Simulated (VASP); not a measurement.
## What goes wrong when AlP is relaxed with a bad input

Aim: see how common mistakes in a VASP relaxation show up, on AlP. The starting structure is a computed structure from the Materials Project. The first relaxation on each setting starts from this cell expanded by 3 % in volume.

Method: Kohn-Sham DFT with plane waves and PAW; PBEsol, in VASP 6.6.1.

### 1. The structure

Symmetry: F-43m, No. 216, cubic system. The conventional cell has a = 5.473 Å, b = 5.473 Å, c = 5.473 Å, α = 90.00°, β = 90.00°, γ = 90.00°. Nearest to P lie 4 Al at 2.37 Å. Nearest to Al lie 4 P at 2.37 Å. Farther neighbours are not listed.

### 2. Reference relaxation

This run starts from the cell of an earlier relaxation, which isn't shown; the restart sets up the plane waves anew.

INCAR

```
SYSTEM = AlP
PREC = Accurate
ENCUT = 450
EDIFF = 1E-06
NELM = 100
ISMEAR = 0
SIGMA = 0.03
LREAL = .FALSE.
ALGO = Normal
GGA = PS
NBANDS = 10
LORBIT = 11
LWAVE = .FALSE.
LCHARG = .FALSE.
KPAR = 8
IBRION = 2
NSW = 50
ISIF = 3
EDIFFG = -0.006
```

POSCAR

```
AlP
1.0
    0.0000000000      2.7355966139      2.7355966139
    2.7355966139      0.0000000000      2.7355966139
    2.7355966139      2.7355966139      0.0000000000
P Al
1 1
Direct
    0.2500000000      0.2500000000      0.2500000000
    0.0000000000      0.0000000000      0.0000000000
```

KPOINTS

```
Automatic mesh
0
Gamma
8 8 8
0 0 0
```

Potentials, in the order of the species: P and Al (PBE family, release 64).

Run with:

```
> mpirun -np 8 vasp_std
```

Output:

```text
[banner, memory and clock lines left out]
running    8 mpi-ranks, on    1 nodes
 distrk:  each k-point on    1 cores,    8 groups
 distr:  one band on    1 cores,    1 groups

 POSCAR found type information on POSCAR P Al
 POSCAR found :  2 types and       2 ions
|                                                                             |
|           W    W    AA    RRRRR   N    N  II  N    N   GGGG   !!!           |
|           W    W   A  A   R    R  NN   N  II  NN   N  G    G  !!!           |
|           W    W  A    A  R    R  N N  N  II  N N  N  G       !!!           |
|           W WW W  AAAAAA  RRRRR   N  N N  II  N  N N  G  GGG   !            |
|           WW  WW  A    A  R   R   N   NN  II  N   NN  G    G                |
|           W    W  A    A  R    R  N    N  II  N    N   GGGG   !!!           |
|                                                                             |
|     For optimal performance we recommend to set                             |
|       NCORE = 2 up to number-of-cores-per-socket                            |
|     NCORE specifies how many cores store one orbital (NPAR=cpu/NCORE).      |
|     This setting can greatly improve the performance of VASP for DFT.       |
|     The default, NCORE=1 might be grossly inefficient on modern             |
|     multi-core architectures or massively parallel machines. Do your        |
|     Unfortunately you need to use the default for GW and RPA                |
|     calculations (for HF NCORE is supported but not extensively tested      |
|     yet).                                                                   |
|                                                                             |

|                                                                             |
|               ----> ADVICE to this user running VASP <----                  |
|                                                                             |
|     You enforced a specific xc type in the INCAR file but a different       |
|     [... a line on the potential file left out ...]
|     I HOPE YOU KNOW WHAT YOU ARE DOING!                                     |
|                                                                             |

 LDA part: xc-table for (Slater+PW92), standard interpolation
 POSCAR, INCAR and KPOINTS ok, starting setup
 FFT: planning ... GRIDC
 FFT: planning ... GRID_SOFT
 FFT: planning ... GRID
 WAVECAR not read
 entering main loop
       N       E                     dE             d eps       ncg     rms          rms(c)
DAV:   1     0.832104044257E+01    0.83210E+01   -0.28325E+03   596   0.537E+02
DAV:   2    -0.105808844408E+02   -0.18902E+02   -0.17942E+02   736   0.849E+01
DAV:   3    -0.113553936320E+02   -0.77451E+00   -0.77307E+00   720   0.173E+01
DAV:   4    -0.113607977373E+02   -0.54041E-02   -0.54037E-02   754   0.171E+00
DAV:   5    -0.113608612164E+02   -0.63479E-04   -0.63479E-04   676   0.167E-01    0.436E+00
DAV:   6    -0.110509023463E+02    0.30996E+00   -0.60580E-01   650   0.307E+00    0.269E+00
DAV:   7    -0.109976305315E+02    0.53272E-01   -0.21113E-01   716   0.196E+00    0.128E+00
DAV:   8    -0.109950741560E+02    0.25564E-02   -0.14156E-02   638   0.604E-01    0.174E-01
DAV:   9    -0.109949810813E+02    0.93075E-04   -0.79625E-04   648   0.158E-01    0.667E-02
DAV:  10    -0.109950356428E+02   -0.54561E-04   -0.79229E-05   652   0.511E-02    0.853E-03
DAV:  11    -0.109950379833E+02   -0.23405E-05   -0.69855E-06   728   0.145E-02    0.904E-03
DAV:  12    -0.109950382962E+02   -0.31283E-06   -0.94849E-07   382   0.517E-03
   1 F= -.10995038E+02 E0= -.10995038E+02  d E =-.109950E+02
 curvature:   0.00 expect dE= 0.000E+00 dE for cont linesearch  0.000E+00
 trial: gam= 0.00000 g(F)=  0.369E-47 g(S)=  0.247E-07 ort = 0.000E+00 (trialstep = 0.100E+01)
 search vector abs. value=  0.248E-07
 reached required accuracy - stopping structural energy minimisation
```

The job ended after 4.4 s (8 MPI ranks of Intel Xeon Platinum 8488C (Sapphire Rapids), shared host; peak memory 1.2 GiB; 23 s of CPU time).

Lines that name or quote the potential files are left out of all logs, and their timing lines are given in words.

From OUTCAR (step 2):

```text
ion  position               nearest neighbor table
   1  0.250  0.250  0.250-   2 2.37   2 2.37   2 2.37   2 2.37
   2  0.000  0.000  0.000-   1 2.37   1 2.37   1 2.37   1 2.37

  LATTYP: Found a face centered cubic cell.
 ALAT       =     5.4711932278

 Subroutine GETGRP returns: Found 24 space group operations
 (whereof 24 operations were pure point group operations)

The static configuration has the point symmetry T_d .

 Found     29 irreducible k-points:

   k-points           NKPTS =     29   k-points in BZ     NKDIM =     29   number of bands    NBANDS=     10

   dimension x,y,z NGX =    28 NGY =   28 NGZ =   28
   dimension x,y,z NGXF=    56 NGYF=   56 NGZF=   56

   ENCUT  =  450.0 eV  33.07 Ry    5.75 a.u.   6.69  6.69  6.69*2*pi/ulx,y,z

   NELECT =       8.0000    total number of electrons

 k-points in reciprocal lattice and weights: Automatic mesh
   0.00000000  0.00000000  0.00000000       0.002
   0.12500000  0.00000000  0.00000000       0.016
   0.25000000  0.00000000  0.00000000       0.016
   0.37500000  0.00000000  0.00000000       0.016
   0.50000000  0.00000000  0.00000000       0.008
   0.12500000  0.12500000  0.00000000       0.012
   0.25000000  0.12500000  0.00000000       0.047
   0.37500000  0.12500000  0.00000000       0.047
   0.50000000  0.12500000  0.00000000       0.047
[...]
-0.37500000  0.50000000  0.12500000       0.023
  -0.25000000  0.50000000  0.25000000       0.012

 average (electrostatic) potential at core
       1 -82.5773       2 -74.8407

 E-fermi :   4.6791

 k-point     1 :       0.0000    0.0000    0.0000
  band No.  band energies     occupation
      1      -7.0130      2.00000
      2       4.4793      2.00000
      3       4.4793      2.00000
      4       4.4793      2.00000
      5       7.6310      0.00000
      6       8.9829      0.00000
      7       8.9829      0.00000
      8       8.9829      0.00000
      9      13.2747      0.00000
    ...

 k-point     2 :       0.1250    0.0000    0.0000
  band No.  band energies     occupation
      1      -6.8407      2.00000
      2       3.2396      2.00000
      3       4.3304      2.00000
      4       4.3304      2.00000
      5       8.0747      0.00000
      6       9.2662      0.00000
      7       9.2662      0.00000
      8       9.4801      0.00000
      9      12.7649      0.00000
    ...

 k-point     3 :       0.2500    0.0000    0.0000
  band No.  band energies     occupation
      1      -6.3552      2.00000
      2       1.2837      2.00000
      3       4.0356      2.00000
      4       4.0356      2.00000
      5       7.7025      0.00000
      6       9.5668      0.00000
      7       9.5668      0.00000
      8      11.2831      0.00000
      9      12.7340      0.00000
    ...

  Total        0.0005838      0.0005838      0.0005838      0.0000000      0.0000000     -0.0000000
  in kB        0.0228467      0.0228467      0.0228467      0.0000000      0.0000000     -0.0000000
  external PRESSURE =       0.0228467 kB  Pullay stress =       0.0000000 kB

  energy-cutoff  :      450.00
  volume of cell :       40.94
      direct lattice vectors                 reciprocal lattice vectors
     0.000000000  2.735596614  2.735596614    -0.182775486  0.182775486  0.182775486
     2.735596614  0.000000000  2.735596614     0.182775486 -0.182775486  0.182775486
     2.735596614  2.735596614  0.000000000     0.182775486  0.182775486 -0.182775486

 POSITION                                       TOTAL-FORCE (eV/Angst)
 -----------------------------------------------------------------------------------
      1.36780      1.36780      1.36780         0.000000      0.000000      0.000000
      0.00000      0.00000      0.00000        -0.000000     -0.000000     -0.000000
 -----------------------------------------------------------------------------------
    total drift:                               -0.000000     -0.000000     -0.000000

  FREE ENERGIE OF THE ION-ELECTRON SYSTEM (eV)
  ---------------------------------------------------
  free  energy   TOTEN  =       -10.9950382962 eV

  energy  without entropy=      -10.9950382962  energy(sigma->0) =      -10.99503830

 reached required accuracy - stopping structural energy minimisation

 total charge
# of ion       s       p       d       tot
------------------------------------------
    1        1.008   1.580   0.000   2.589
    2        0.395   0.383   0.000   0.777
--------------------------------------------------
tot          1.403   1.963   0.000   3.366

[... 3 further parts left out ...]
```

CONTCAR:

```
AlP
   1.00000000000000
     0.0000000000000000    2.7355966138999999    2.7355966138999999
     2.7355966138999999    0.0000000000000000    2.7355966138999999
     2.7355966138999999    2.7355966138999999    0.0000000000000000
  P               Al
     1     1
Direct
     0.2500000000000000    0.2500000000000000    0.2500000000000000
     0.0000000000000000    0.0000000000000000    0.0000000000000000
```

The PAW data sets were made with PBE, which is usual practice but a small mismatch for other functionals. The run keeps the 24 symmetry operations of its start, so it cannot find a distortion of lower symmetry.

The reference relaxation ends at 20.472 Å³ an atom. Pressures at 0.985 and 1.015 times this volume, from two more relaxations that aren't shown, give a bulk modulus of 87.0 GPa.

### 3. Relaxation with one electron too many

A slip made on purpose: one electron too many. Against step 2 the input has NELECT = 9 (also changed: NELM).

INCAR: that of step 2 with these lines changed.

```diff
@@ -4,3 +4,3 @@
 EDIFF = 1E-06
-NELM = 100
+NELM = 60
 ISMEAR = 0
@@ -19 +19,2 @@
 EDIFFG = -0.006
+NELECT = 9
```

POSCAR

```
AlP
1.0
    0.0000000000      2.7635793733      2.7635793733
    2.7635793733      0.0000000000      2.7635793733
    2.7635793733      2.7635793733      0.0000000000
P Al
1 1
Direct
    0.2500000000      0.2500000000      0.2500000000
    0.0000000000      0.0000000000      0.0000000000
```

KPOINTS is that of step 2.

Run with:

```
> mpirun -np 8 vasp_std
```

Output:

```text
[banner, memory and clock lines left out]
running    8 mpi-ranks, on    1 nodes
[...]
[... a notice as in an earlier step ...]

 [... a notice as in an earlier step ...]

 LDA part: xc-table for (Slater+PW92), standard interpolation
 POSCAR, INCAR and KPOINTS ok, starting setup
[...]
entering main loop
       N       E                     dE             d eps       ncg     rms          rms(c)
DAV:   1     0.191861782302E+02    0.19186E+02   -0.30725E+03   596   0.574E+02
DAV:   2    -0.364675827232E+01   -0.22833E+02   -0.22093E+02   764   0.949E+01
DAV:   3    -0.457543825112E+01   -0.92868E+00   -0.91544E+00   732   0.195E+01
DAV:   4    -0.458351723777E+01   -0.80790E-02   -0.80778E-02   730   0.212E+00
DAV:   5    -0.458360550048E+01   -0.88263E-04   -0.88262E-04   732   0.207E-01BRMIX: very serious problems
 the old and the new charge density differ
 old charge density:     8.00000 new    9.00000
BRMIX: very serious problems
 the old and the new charge density differ
 old charge density:     8.00000 new    9.00000
[...]
BRMIX: very serious problems
 the old and the new charge density differ
 old charge density:     8.00000 new    9.00000
BRMIX: very serious problems
 the old and the new charge density differ
 old charge density:     8.00000 new    9.00000
    0.510E+00
DAV:   6    -0.432191295026E+01    0.26169E+00   -0.12967E+00   660   0.477E+00    0.286E+00
DAV:   7    -0.428685987929E+01    0.35053E-01   -0.10161E-01   702   0.167E+00    0.154E+00
DAV:   8    -0.428032968883E+01    0.65302E-02   -0.86560E-03   636   0.577E-01    0.322E-01
DAV:   9    -0.428010128507E+01    0.22840E-03   -0.85369E-04   652   0.183E-01    0.814E-02
DAV:  10    -0.428010164726E+01   -0.36220E-06   -0.13420E-04   666   0.622E-02    0.164E-02
DAV:  11    -0.428009714917E+01    0.44981E-05   -0.32257E-05   638   0.261E-02    0.151E-02
DAV:  12    -0.428009771239E+01   -0.56322E-06   -0.15264E-06   486   0.861E-03
   1 F= -.42800977E+01 E0= -.42789542E+01  d E =-.428010E+01
[... from here on, the cycles between the ionic steps are left out ...]
   2 F= -.66930901E+01 E0= -.66920011E+01  d E =-.241299E+01
   3 F= -.67737526E+01 E0= -.67728796E+01  d E =-.249365E+01
   4 F= -.67940377E+01 E0= -.67921083E+01  d E =-.251394E+01
   5 F= -.68058983E+01 E0= -.68039356E+01  d E =-.252580E+01
[...]
reached required accuracy - stopping structural energy minimisation
```

Wall time 9.8 s (8 MPI ranks); peak memory 1.4 GiB; 66 s of CPU time.

Parts of OUTCAR (step 3):

```text
  Total        0.0026854      0.0026854      0.0026854     -0.0000000     -0.0000000      0.0000000
  in kB        0.0485042      0.0485042      0.0485042     -0.0000000     -0.0000000      0.0000000
  external PRESSURE =       0.0485042 kB  Pullay stress =       0.0000000 kB

 POSITION                                       TOTAL-FORCE (eV/Angst)
 -----------------------------------------------------------------------------------
      1.76986      1.76986      1.76986        -0.000000     -0.000000     -0.000000
      0.00000      0.00000      0.00000         0.000000      0.000000      0.000000
 -----------------------------------------------------------------------------------
    total drift:                               -0.000001     -0.000001     -0.000001

  FREE ENERGIE OF THE ION-ELECTRON SYSTEM (eV)
  ---------------------------------------------------
  free  energy   TOTEN  =        -6.8058982954 eV

  energy  without entropy=       -6.8019728736  energy(sigma->0) =       -6.80393558

[... 2 parts as in an earlier step ...]

[... 2 further parts left out ...]
[key lines of the parts left out:]
E-fermi :   1.0708
```

With one electron too many the cell ends at 44.351 Å³ an atom, +116.65 % from the reference.

### 4. Relaxation with too few electronic steps

A slip made on purpose: too few electronic steps. Against step 2 the input has NELM = 4 (also changed: NSW).

INCAR: that of step 3 with these lines changed.

```diff
@@ -4,3 +4,3 @@
 EDIFF = 1E-06
-NELM = 60
+NELM = 4
 ISMEAR = 0
@@ -16,5 +16,4 @@
 IBRION = 2
-NSW = 50
+NSW = 30
 ISIF = 3
 EDIFFG = -0.006
-NELECT = 9
```

POSCAR is that of step 3.

KPOINTS is that of step 3.

Run with:

```
> mpirun -np 8 vasp_std
```

Output:

```text
[... set-up lines as in an earlier step ...]
 entering main loop
       N       E                     dE             d eps       ncg     rms          rms(c)
DAV:   1     0.959444599446E+01    0.95944E+01   -0.28404E+03   596   0.533E+02
DAV:   2    -0.105191944065E+02   -0.20114E+02   -0.19599E+02   764   0.844E+01
DAV:   3    -0.113332495464E+02   -0.81406E+00   -0.81273E+00   732   0.173E+01
DAV:   4    -0.113396378070E+02   -0.63883E-02   -0.63876E-02   730   0.185E+00
 -----------------------------------------------------------------------------
|                                                                             |
|           W    W    AA    RRRRR   N    N  II  N    N   GGGG   !!!           |
|           W    W   A  A   R    R  NN   N  II  NN   N  G    G  !!!           |
|           W    W  A    A  R    R  N N  N  II  N N  N  G       !!!           |
|           W WW W  AAAAAA  RRRRR   N  N N  II  N  N N  G  GGG   !            |
|           WW  WW  A    A  R   R   N   NN  II  N   NN  G    G                |
|           W    W  A    A  R    R  N    N  II  N    N   GGGG   !!!           |
[...]
3 F= -.10735511E+02 E0= -.10735511E+02  d E =0.604127E+00
   4 F= -.10882441E+02 E0= -.10882441E+02  d E =0.457196E+00
   5 F= -.10946548E+02 E0= -.10946548E+02  d E =0.393089E+00
   6 F= -.10969195E+02 E0= -.10969195E+02  d E =0.370443E+00
   7 F= -.10978002E+02 E0= -.10978002E+02  d E =0.361636E+00
   8 F= -.10981753E+02 E0= -.10981753E+02  d E =0.357885E+00
   9 F= -.10983463E+02 E0= -.10983463E+02  d E =0.356175E+00
  10 F= -.10984276E+02 E0= -.10984276E+02  d E =0.355362E+00
  11 F= -.10984671E+02 E0= -.10984671E+02  d E =0.354966E+00
  12 F= -.10984867E+02 E0= -.10984867E+02  d E =0.354771E+00
  13 F= -.10984964E+02 E0= -.10984964E+02  d E =0.354674E+00
  14 F= -.10985012E+02 E0= -.10985012E+02  d E =0.354626E+00
  15 F= -.10985036E+02 E0= -.10985036E+02  d E =0.354602E+00
  16 F= -.10985048E+02 E0= -.10985048E+02  d E =0.354589E+00
  17 F= -.10985054E+02 E0= -.10985054E+02  d E =0.354583E+00
  18 F= -.10985057E+02 E0= -.10985057E+02  d E =0.354580E+00
  19 F= -.10985059E+02 E0= -.10985059E+02  d E =0.354579E+00
  20 F= -.10994611E+02 E0= -.10994611E+02  d E =-.955228E-02
  21 F= -.10995188E+02 E0= -.10995188E+02  d E =-.101295E-01
  22 F= -.10995192E+02 E0= -.10995192E+02  d E =-.101327E-01
[...]
reached required accuracy - stopping structural energy minimisation
```

Run time: 19 s. Hardware: 8 MPI ranks; peak memory 1.5 GiB; 1.9 min of CPU time.

OUTCAR, selected parts (step 4):

```text
  Total       -0.0051519     -0.0051519     -0.0051519     -0.0000000      0.0000000      0.0000000
  in kB       -0.2015402     -0.2015402     -0.2015402     -0.0000000      0.0000000      0.0000000
  external PRESSURE =      -0.2015402 kB  Pullay stress =       0.0000000 kB

 POSITION                                       TOTAL-FORCE (eV/Angst)
 -----------------------------------------------------------------------------------
      1.36793      1.36793      1.36793        -0.000000     -0.000000     -0.000000
      0.00000      0.00000      0.00000         0.000000      0.000000      0.000000
 -----------------------------------------------------------------------------------
    total drift:                               -0.000000     -0.000000     -0.000000

  FREE ENERGIE OF THE ION-ELECTRON SYSTEM (eV)
  ---------------------------------------------------
  free  energy   TOTEN  =       -10.9951915781 eV

  energy  without entropy=      -10.9951915781  energy(sigma->0) =      -10.99519158

[... 2 parts as in an earlier step ...]

[... 2 further parts left out ...]
[key lines of the parts left out:]
E-fermi :   4.6764
```

Logs of long relaxations may skip ionic steps without a mark.

With too few electronic steps the cell ends at 20.478 Å³ an atom, +0.03 % from the reference.

(Continued in part 2 of 2.)

[Lines on the potential files, build, host, timing and source positions are cut from VASP's logs without a mark.]

[Logs are printed without paths, hosts, clocks, repeated set-up lines and the standing remarks that a program may print on its own settings, such as how far it seeks lower states.]

[Hosts, paths, dates, database ids (printed as entryN), source tags and the programs' standing remarks are cut or masked in the printed files.]
